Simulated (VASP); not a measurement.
# NiS2 (Vaesite): magnetic orders, part 2 of 3

Is NiS2 (Vaesite) a ferromagnet or an antiferromagnet at this level? The start is a cell from a database of measured crystal structures.

VASP 6.6.1, plane waves and PAW; the level of theory is named at each step.

Still holding for the runs below: The magnetic state follows from one typed start and may not be the lowest.

So far: The starting structure; Magnetic order, 12 atoms, start order ferro.

## (2) Magnetic order, 12 atoms, start order ferro (continued)

Level of this step: PBE, DFT+U (Ni d 6 eV), spin-polarised, from parallel moments; plane waves and PAW (Ni, S) (VASP).

Spin density in the ac plane at fractional y = 0.000, with atoms of Ni within 0.2 Å of it.

Ten even steps from '0' (0.0 e/Å³) to '9' (2.6 e/Å³), each cell a mean:
```
7300000000000015
2000000000000002
0000000000000000
0000000000000000
0000000000000000
0000000000000000
0000000442000000
0000002795100000
0000002573000000
0000000121000000
0000000000000000
0000000000000000
0000000000000000
1000000000000000
5200000000000002
9400000000000027
```
Columns run along a (5.7 Å), rows up along c (5.7 Å). Atoms in or near the plane, at fractional coordinates: Ni at (0.00, 0.00), Ni at (0.50, 0.50).

Valence density in the ac plane at fractional y = 0.000, with atoms of Ni within 0.2 Å of it. It is the smooth field of the valence electrons, not physical close to the nuclei.

Ten steps, logarithmic in the rise over the least value, from '_' (0 e/Å³) to '@' (12 e/Å³), each cell a mean:
```
@@##==::--========--::::..::++%%
**++::::--======--::..____..--++
::::....--======--..______..::::
::..____::------::..____..::----
--..______..::::::..__..::--====
--::______..::--==--::::--======
==--::....::++##%%**--::--======
====----::::**@@@@%%==::----====
========--::++%%@@##==....::--==
========--::--****==::..__..::--
--====--::....::::::..______..::
------::..____..::----::______..
::::::..______::--====--::......
==--::______..::========::..::==
%%**--......::--========--::==##
@@%%==::::----========--::::**@@
```
Columns run along a (5.7 Å), rows up along c (5.7 Å). Atoms in or near the plane, at fractional coordinates: Ni at (0.00, 0.00), Ni at (0.50, 0.50).

The largest moment at the end is 1.57 μB, and the moments of the cell sum to 7.97 μB.

## (3) Magnetic order, 12 atoms, start order antiferro

This step: PBE, DFT+U (Ni d 6 eV), spin-polarised, from moments of both signs; plane waves and PAW (Ni, S) (VASP 6.6.1).

Input file INCAR:

```
SYSTEM = NiS2
PREC = Normal
ENCUT = 350
EDIFF = 1E-06
NELM = 150
ISMEAR = -1
SIGMA = 0.1
LREAL = .FALSE.
ALGO = Normal
GGA = PE
NBANDS = 60
ISPIN = 2
MAGMOM = 2 2 -2 -2 0 0 0 0 0 0 0 0
LDAU = .TRUE.
LDAUTYPE = 2
LDAUL = 2 -1
LDAUU = 6 0
LDAUJ = 0 0
LDAUPRINT = 1
LASPH = .TRUE.
LMAXMIX = 4
LORBIT = 11
LWAVE = .FALSE.
LCHARG = .TRUE.
KPAR = 4
AMIX = 0.2
BMIX = 1E-04
AMIX_MAG = 0.8
BMIX_MAG = 1E-04
```

Input file POSCAR:

```
NiS2
1.0
    5.6873000000      0.0000000000      0.0000000000
    0.0000000000      5.6873000000      0.0000000000
    0.0000000000      0.0000000000      5.6873000000
Ni S
4 8
Direct
    0.0000000000      0.0000000000      0.0000000000
    0.5000000000      0.0000000000      0.5000000000
    0.5000000000      0.5000000000      0.0000000000
    0.0000000000      0.5000000000      0.5000000000
    0.3955000000      0.3955000000      0.3955000000
    0.1045000000      0.6045000000      0.8955000000
    0.8955000000      0.1045000000      0.6045000000
    0.6045000000      0.8955000000      0.1045000000
    0.6045000000      0.6045000000      0.6045000000
    0.8955000000      0.3955000000      0.1045000000
    0.1045000000      0.8955000000      0.3955000000
    0.3955000000      0.1045000000      0.8955000000
```

Input file KPOINTS:

```
Automatic mesh
0
Gamma
4 4 4
0 0 0
```

The projector-augmented-wave data sets are Ni and S (PBE family, release 64).

Command:

```
$ mpirun -np 4 vasp_std
```

The log of the run:

```text
[... set-up lines as in an earlier step ...]
 entering main loop
       N       E                     dE             d eps       ncg     rms          rms(c)
DAV:   1     0.662660231474E+03    0.66266E+03   -0.29433E+04  6480   0.116E+03
DAV:   2     0.475003220223E+02   -0.61516E+03   -0.58336E+03  6700   0.314E+02
DAV:   3    -0.397233956323E+02   -0.87224E+02   -0.83708E+02  7612   0.132E+02
DAV:   4    -0.441537890425E+02   -0.44304E+01   -0.43791E+01  7608   0.307E+01
DAV:   5    -0.443104558576E+02   -0.15667E+00   -0.15641E+00  9072   0.584E+00    0.348E+01
DAV:   6    -0.449728912128E+02   -0.66244E+00   -0.15075E+01  7948   0.594E+01    0.280E+01
DAV:   7    -0.459472810312E+02   -0.97439E+00   -0.35045E+00  8312   0.178E+01    0.203E+01
DAV:   8    -0.468647303376E+02   -0.91745E+00   -0.15554E+00  9956   0.103E+01    0.118E+01
DAV:   9    -0.471381887533E+02   -0.27346E+00   -0.13317E+00  7880   0.223E+01    0.365E+00
DAV:  10    -0.474040312089E+02   -0.26584E+00   -0.93359E-01  9344   0.962E+00    0.205E+00
DAV:  11    -0.473888114002E+02    0.15220E-01   -0.22771E-01  7872   0.651E+00    0.920E-01
DAV:  12    -0.474044253089E+02   -0.15614E-01   -0.43594E-02  8624   0.116E+00    0.707E-01
DAV:  13    -0.474147749803E+02   -0.10350E-01   -0.63457E-03  9300   0.109E+00    0.406E-01
DAV:  14    -0.474159306860E+02   -0.11557E-02   -0.66171E-03  8764   0.115E+00    0.180E-01
DAV:  15    -0.474167167271E+02   -0.78604E-03   -0.51095E-03  9308   0.411E-01    0.974E-02
DAV:  16    -0.474170153911E+02   -0.29866E-03   -0.58333E-04  9960   0.237E-01    0.692E-02
DAV:  17    -0.474170605552E+02   -0.45164E-04   -0.25241E-04  8512   0.105E-01    0.480E-02
DAV:  18    -0.474170781566E+02   -0.17601E-04   -0.30601E-05  8664   0.578E-02    0.299E-02
DAV:  19    -0.474170831569E+02   -0.50002E-05   -0.29059E-05 10248   0.670E-02    0.133E-02
DAV:  20    -0.474170881284E+02   -0.49716E-05   -0.14485E-05  9168   0.303E-02    0.728E-03
DAV:  21    -0.474170904862E+02   -0.23578E-05   -0.21902E-06  4736   0.146E-02    0.584E-03
DAV:  22    -0.474170922259E+02   -0.17396E-05   -0.11113E-06  4040   0.114E-02    0.447E-03
DAV:  23    -0.474170934488E+02   -0.12229E-05   -0.10202E-06  3880   0.143E-02    0.370E-03
DAV:  24    -0.474170944352E+02   -0.98638E-06   -0.34157E-06  5704   0.135E-02
   1 F= -.47417094E+02 E0= -.47415558E+02  d E =-.307387E-02  mag=     0.0000
```

Elapsed: 1.8 min, on 4 MPI ranks of Intel Xeon Platinum 8259CL at 2.50GHz (Skylake/Cascade Lake), shared host; peak memory 1.3 GiB; 6.2 min of CPU time.

OUTCAR, selected parts (step 3):

```text
 Found     27 irreducible k-points:

   k-points           NKPTS =     27   k-points in BZ     NKDIM =     27   number of bands    NBANDS=     60

   NELECT =      88.0000    total number of electrons

atom =   1  type =  1  l = 2

 onsite density matrix

spin component  1

  0.9720 -0.0047 -0.0031 -0.0044  0.0216
 -0.0047  0.9717 -0.0180 -0.0046 -0.0112
 -0.0031 -0.0180  0.9938  0.0178 -0.0017
 -0.0044 -0.0046  0.0178  0.9718 -0.0076
  0.0216 -0.0112 -0.0017 -0.0076  0.9929

spin component  2

  0.8400  0.0650  0.0380  0.0736 -0.2366
  0.0650  0.8400  0.1787  0.0607  0.1617
  0.0380  0.1787  0.4653 -0.2542 -0.0098
  0.0736  0.0607 -0.2542  0.7951  0.1022
 -0.2366  0.1617 -0.0098  0.1022  0.4546

 occupancies and eigenvectors

  o =  0.2586  v =  0.0000  0.0000  0.0000  0.0000  0.0000  0.2890  0.0911 -0.6792 -0.4636  0.4816      0.0000  0.0000  0.0000  0.0000  0.0000  0.0000  0.0000  0.0000  0.0000  0.0000
  o =  0.2729  v =  0.0000  0.0000  0.0000  0.0000  0.0000 -0.2925  0.4019 -0.4954 -0.1088 -0.7040      0.0000  0.0000  0.0000  0.0000  0.0000  0.0000  0.0000  0.0000  0.0000  0.0000
  o =  0.9507  v =  0.0000  0.0000  0.0000  0.0000  0.0000  0.2978  0.0090  0.4446 -0.7858 -0.3099      0.0000  0.0000  0.0000  0.0000  0.0000  0.0000  0.0000  0.0000  0.0000  0.0000
  o =  0.9526  v =  0.0000  0.0000  0.0000  0.0000  0.0000  0.5190 -0.6607 -0.2918  0.1884 -0.4166      0.0000  0.0000  0.0000  0.0000  0.0000  0.0000  0.0000  0.0000  0.0000  0.0000
  o =  0.9575  v =  0.3739 -0.6805 -0.4246  0.2015 -0.4199  0.0000  0.0000  0.0000  0.0000  0.0000      0.0000  0.0000  0.0000  0.0000  0.0000  0.0000  0.0000  0.0000  0.0000  0.0000
  o =  0.9581  v = -0.6736 -0.2617 -0.3774  0.4143  0.4046  0.0000  0.0000  0.0000  0.0000  0.0000      0.0000  0.0000  0.0000  0.0000  0.0000  0.0000  0.0000  0.0000  0.0000  0.0000
  o =  0.9603  v =  0.0000  0.0000  0.0000  0.0000  0.0000 -0.6877 -0.6274 -0.1024 -0.3467  0.0531      0.0000  0.0000  0.0000  0.0000  0.0000  0.0000  0.0000  0.0000  0.0000  0.0000
  o =  0.9631  v =  0.4019  0.4761 -0.1206  0.7689  0.0773  0.0000  0.0000  0.0000  0.0000  0.0000      0.0000  0.0000  0.0000  0.0000  0.0000  0.0000  0.0000  0.0000  0.0000  0.0000
  o =  1.0106  v =  0.3584 -0.4659  0.4887  0.1140  0.6345  0.0000  0.0000  0.0000  0.0000  0.0000      0.0000  0.0000  0.0000  0.0000  0.0000  0.0000  0.0000  0.0000  0.0000  0.0000
  o =  1.0129  v = -0.3412 -0.1575  0.6511  0.4284 -0.5013  0.0000  0.0000  0.0000  0.0000  0.0000      0.0000  0.0000  0.0000  0.0000  0.0000  0.0000  0.0000  0.0000  0.0000  0.0000

atom =   2  type =  1  l = 2

 onsite density matrix

spin component  1

  0.9720  0.0047 -0.0031  0.0044  0.0216
  0.0047  0.9717  0.0180 -0.0046  0.0112
 -0.0031  0.0180  0.9938 -0.0178 -0.0017
  0.0044 -0.0046 -0.0178  0.9718  0.0076
  0.0216  0.0112 -0.0017  0.0076  0.9929

spin component  2

  0.8400 -0.0650  0.0380 -0.0736 -0.2366
 -0.0650  0.8400 -0.1787  0.0607 -0.1617
  0.0380 -0.1787  0.4653  0.2542 -0.0098
 -0.0736  0.0607  0.2542  0.7951 -0.1022
 -0.2366 -0.1617 -0.0098 -0.1022  0.4546

 occupancies and eigenvectors

  o =  0.2586  v =  0.0000  0.0000  0.0000  0.0000  0.0000  0.2890 -0.0911 -0.6792  0.4636  0.4816      0.0000  0.0000  0.0000  0.0000  0.0000  0.0000  0.0000  0.0000  0.0000  0.0000
  o =  0.2729  v =  0.0000  0.0000  0.0000  0.0000  0.0000 -0.2925 -0.4019 -0.4954  0.1088 -0.7040      0.0000  0.0000  0.0000  0.0000  0.0000  0.0000  0.0000  0.0000  0.0000  0.0000
  o =  0.9507  v =  0.0000  0.0000  0.0000  0.0000  0.0000  0.2978 -0.0090  0.4446  0.7858 -0.3099      0.0000  0.0000  0.0000  0.0000  0.0000  0.0000  0.0000  0.0000  0.0000  0.0000
  o =  0.9526  v =  0.0000  0.0000  0.0000  0.0000  0.0000 -0.5190 -0.6607  0.2918  0.1884  0.4166      0.0000  0.0000  0.0000  0.0000  0.0000  0.0000  0.0000  0.0000  0.0000  0.0000
  o =  0.9575  v =  0.3739  0.6805 -0.4246 -0.2015 -0.4199  0.0000  0.0000  0.0000  0.0000  0.0000      0.0000  0.0000  0.0000  0.0000  0.0000  0.0000  0.0000  0.0000  0.0000  0.0000
  o =  0.9581  v = -0.6736  0.2617 -0.3774 -0.4143  0.4046  0.0000  0.0000  0.0000  0.0000  0.0000      0.0000  0.0000  0.0000  0.0000  0.0000  0.0000  0.0000  0.0000  0.0000  0.0000
  o =  0.9603  v =  0.0000  0.0000  0.0000  0.0000  0.0000  0.6877 -0.6274  0.1024 -0.3467 -0.0531      0.0000  0.0000  0.0000  0.0000  0.0000  0.0000  0.0000  0.0000  0.0000  0.0000
  o =  0.9631  v =  0.4019 -0.4761 -0.1206 -0.7689  0.0773  0.0000  0.0000  0.0000  0.0000  0.0000      0.0000  0.0000  0.0000  0.0000  0.0000  0.0000  0.0000  0.0000  0.0000  0.0000
  o =  1.0106  v =  0.3584  0.4659  0.4887 -0.1140  0.6345  0.0000  0.0000  0.0000  0.0000  0.0000      0.0000  0.0000  0.0000  0.0000  0.0000  0.0000  0.0000  0.0000  0.0000  0.0000
  o =  1.0129  v = -0.3412  0.1575  0.6511 -0.4284 -0.5013  0.0000  0.0000  0.0000  0.0000  0.0000      0.0000  0.0000  0.0000  0.0000  0.0000  0.0000  0.0000  0.0000  0.0000  0.0000

atom =   3  type =  1  l = 2

 onsite density matrix

spin component  1

  0.8400 -0.0650 -0.0380  0.0736  0.2366
 -0.0650  0.8400  0.1787 -0.0607  0.1617
 -0.0380  0.1787  0.4653  0.2542 -0.0098
  0.0736 -0.0607  0.2542  0.7951 -0.1022
  0.2366  0.1617 -0.0098 -0.1022  0.4546

spin component  2

  0.9720  0.0047  0.0031 -0.0044 -0.0216
  0.0047  0.9717 -0.0180  0.0046 -0.0112
  0.0031 -0.0180  0.9938 -0.0178 -0.0017
[...]
o =  0.9526  v = -0.5190  0.6607 -0.2918  0.1884 -0.4166  0.0000  0.0000  0.0000  0.0000  0.0000      0.0000  0.0000  0.0000  0.0000  0.0000  0.0000  0.0000  0.0000  0.0000  0.0000
  o =  0.9575  v =  0.0000  0.0000  0.0000  0.0000  0.0000 -0.3739  0.6805 -0.4246  0.2015 -0.4199      0.0000  0.0000  0.0000  0.0000  0.0000  0.0000  0.0000  0.0000  0.0000  0.0000
  o =  0.9581  v =  0.0000  0.0000  0.0000  0.0000  0.0000 -0.6736 -0.2617  0.3774 -0.4143 -0.4046      0.0000  0.0000  0.0000  0.0000  0.0000  0.0000  0.0000  0.0000  0.0000  0.0000
  o =  0.9603  v =  0.6877  0.6274 -0.1024 -0.3467  0.0531  0.0000  0.0000  0.0000  0.0000  0.0000      0.0000  0.0000  0.0000  0.0000  0.0000  0.0000  0.0000  0.0000  0.0000  0.0000
  o =  0.9631  v =  0.0000  0.0000  0.0000  0.0000  0.0000  0.4019  0.4761  0.1206 -0.7689 -0.0773      0.0000  0.0000  0.0000  0.0000  0.0000  0.0000  0.0000  0.0000  0.0000  0.0000
  o =  1.0106  v =  0.0000  0.0000  0.0000  0.0000  0.0000  0.3584 -0.4659 -0.4887 -0.1140 -0.6345      0.0000  0.0000  0.0000  0.0000  0.0000  0.0000  0.0000  0.0000  0.0000  0.0000
  o =  1.0129  v =  0.0000  0.0000  0.0000  0.0000  0.0000 -0.3412 -0.1575 -0.6511 -0.4284  0.5013      0.0000  0.0000  0.0000  0.0000  0.0000  0.0000  0.0000  0.0000  0.0000  0.0000

 E-fermi :   8.0285

 spin component 1
 k-point     1 :       0.0000    0.0000    0.0000
  band No.  band energies     occupation
    ...
     40       5.2684      1.00000
     41       5.6743      1.00000
     42       6.3773      1.00000
     43       6.6533      1.00000
     44       7.5466      0.99199
     45       8.9417      0.00011
     46       8.9794      0.00007
     47       9.2318      0.00001
     48       9.7132      0.00000
     49       9.9744      0.00000
    ...

 k-point     2 :       0.2500    0.0000    0.0000
  band No.  band energies     occupation
    ...
     40       5.3935      1.00000
     41       5.7457      1.00000
     42       6.3612      1.00000
     43       6.6444      1.00000
     44       7.0646      0.99993
     45       8.7373      0.00083
     46       9.1966      0.00001
     47       9.3644      0.00000
     48       9.5927      0.00000
     49       9.6417      0.00000
    ...

 k-point     3 :       0.0000    0.2500    0.0000
  band No.  band energies     occupation
    ...
     40       5.3141      1.00000
     41       5.7403      1.00000
     42       6.1124      1.00000
     43       6.5824      1.00000
     44       7.6179      0.98380
     45       8.7045      0.00116
     46       9.0049      0.00006
     47       9.0317      0.00004
     48       9.7025      0.00000
     49       9.8365      0.00000
    ...

 k-point     4 :       0.0000    0.0000    0.2500
  band No.  band energies     occupation
    ...
     40       5.3792      1.00000
     41       5.7409      1.00000
     42       6.3408      1.00000
     43       6.6839      1.00000
     44       7.0736      0.99993
     45       8.9357      0.00011
     46       9.0153      0.00005
     47       9.2449      0.00001
     48       9.4219      0.00000
     49       9.9308      0.00000
    ...

  Total        4.8944682      4.8910159      4.6515555     -0.0000000      0.0000000      0.0000000
  in kB       42.6282677     42.5981995     40.5126246     -0.0000000      0.0000000      0.0000000
  external PRESSURE =      41.9130306 kB  Pullay stress =       0.0000000 kB

 POSITION                                       TOTAL-FORCE (eV/Angst)
 -----------------------------------------------------------------------------------
      0.00000      0.00000      0.00000         0.000000      0.000000      0.000000
      2.84365      0.00000      2.84365         0.000000      0.000000      0.000000
      2.84365      2.84365      0.00000         0.000000      0.000000      0.000000
      0.00000      2.84365      2.84365         0.000000      0.000000      0.000000
      2.24933      2.24933      2.24933        -0.083076     -0.142820     -0.054863
      0.59432      3.43797      5.09298         0.083076      0.142820     -0.054863
      5.09298      0.59432      3.43797        -0.083076      0.142820      0.054863
      3.43797      5.09298      0.59432         0.083076     -0.142820      0.054863
      3.43797      3.43797      3.43797         0.083076      0.142820      0.054863
      5.09298      2.24933      0.59432        -0.083076     -0.142820      0.054863
      0.59432      5.09298      2.24933         0.083076     -0.142820     -0.054863
      2.24933      0.59432      5.09298        -0.083076      0.142820     -0.054863
 -----------------------------------------------------------------------------------
    total drift:                                0.000000      0.000000      0.000000

  FREE ENERGIE OF THE ION-ELECTRON SYSTEM (eV)
  ---------------------------------------------------
  free  energy   TOTEN  =       -47.4170944352 eV

  energy  without entropy=      -47.4140205673  energy(sigma->0) =      -47.41555750

 total charge
# of ion       s       p       d       tot
------------------------------------------
    1        0.392   0.459   8.271   9.122
    2        0.392   0.459   8.271   9.122
    3        0.392   0.459   8.271   9.122
    4        0.392   0.459   8.271   9.122
    5        1.345   2.354   0.000   3.699
    6        1.345   2.354   0.000   3.699
    7        1.345   2.354   0.000   3.699
    8        1.345   2.354   0.000   3.699
    9        1.345   2.354   0.000   3.699
   10        1.345   2.354   0.000   3.699
   11        1.345   2.354   0.000   3.699
   12        1.345   2.354   0.000   3.699
--------------------------------------------------
tot         12.327  20.670  33.085  66.083

 magnetization (x)
# of ion       s       p       d       tot
------------------------------------------
    1        0.007   0.002   1.506   1.515
    2        0.007   0.002   1.506   1.515
    3       -0.007  -0.002  -1.506  -1.515
    4       -0.007  -0.002  -1.506  -1.515
    5       -0.006  -0.038   0.000  -0.044
    6       -0.006  -0.038   0.000  -0.044
    7        0.006   0.038   0.000   0.044
    8        0.006   0.038   0.000   0.044
    9       -0.006  -0.038   0.000  -0.044
   10       -0.006  -0.038   0.000  -0.044
   11        0.006   0.038   0.000   0.044
   12        0.006   0.038   0.000   0.044
--------------------------------------------------
tot          0.000   0.000  -0.000  -0.000

[... 7 parts as in an earlier step ...]

[... 5 further parts left out ...]
```

Numbers from this step:

```
electronic cycles              : 24
free energy (TOTEN)            : -47.42 eV
energy at zero smearing        : -47.42 eV
Fermi energy                   : 8.028 eV
gap on the k-mesh              : 0.9490 eV
least direct gap on the k-mesh : 0.9535 eV
```

Spin moment in the PAW sphere by atom:

```csv
atom,spin moment in the PAW sphere (μB)
Ni1,1.51
Ni2,1.51
Ni3,-1.51
Ni4,-1.51
S5,-0.04
S6,-0.04
S7,0.04
S8,0.04
S9,-0.04
S10,-0.04
S11,0.04
S12,0.04
```

Force by atom:

```csv
atom,x (eV/Å),y (eV/Å),z (eV/Å),size
Ni1,0.000,0.000,0.000,0.000
Ni2,0.000,0.000,0.000,0.000
Ni3,0.000,0.000,0.000,0.000
Ni4,0.000,0.000,0.000,0.000
S5,-0.083,-0.143,-0.055,0.174
S6,0.083,0.143,-0.055,0.174
S7,-0.083,0.143,0.055,0.174
S8,0.083,-0.143,0.055,0.174
S9,0.083,0.143,0.055,0.174
S10,-0.083,-0.143,0.055,0.174
S11,0.083,-0.143,-0.055,0.174
S12,-0.083,0.143,-0.055,0.174
```

Spin density in the ac plane at fractional y = 0.000, with atoms of Ni within 0.2 Å of it.

Ten even steps from '_' (0.0 e/Å³) to '@' (2.5 e/Å³), each cell a mean:
```
##--________________________..++
::____________________________::
________________________________
________________________________
________________________________
________________________________
______________==++::____________
____________::##@@++..__________
____________::++##--____________
______________..::..____________
________________________________
________________________________
________________________________
..______________________________
++::________________________..::
@@==________________________::##
```
Columns run along a (5.7 Å), rows up along c (5.7 Å). Atoms in or near the plane, at fractional coordinates: Ni at (0.00, 0.00), Ni at (0.50, 0.50).

Valence density in the ac plane at fractional y = 0.000, with atoms of Ni within 0.2 Å of it. It is the smooth field of the valence electrons, not physical close to the nuclei.

Ten steps, logarithmic in the rise over the least value, from '0' (0 e/Å³) to '9' (12 e/Å³), each cell a mean:
```
9742344443221258
6522344432100135
2211344431000122
2100133321001233
3100012221012344
3200012343223444
4321125786323444
4433226998423344
4444325897411234
4444323664210123
3443211222100012
3332100123320001
2221000234432111
4320001244442124
8631112344443247
9842233444432269
```
Columns run along a (5.7 Å), rows up along c (5.7 Å). Atoms in or near the plane, at fractional coordinates: Ni at (0.00, 0.00), Ni at (0.50, 0.50).

The largest moment at the end is 1.51 μB, and the moments of the cell sum to 0.00 μB.

[end of part 2 of 3]

[Lines on the potential files, build, host, timing and source positions are cut from VASP's logs without a mark.]

[Logs are printed without paths, hosts, clocks, repeated set-up lines and the standing remarks that a program may print on its own settings, such as how far it seeks lower states.]

[Hosts, paths, dates, database ids (printed as entryN), source tags and the programs' standing remarks are cut or masked in the printed files.]

[Runs that stopped without an error message from VASP are left out.]

[In band tables of VASP the shares of atoms and orbitals are scaled to a sum of 1 inside the atoms' spheres.]
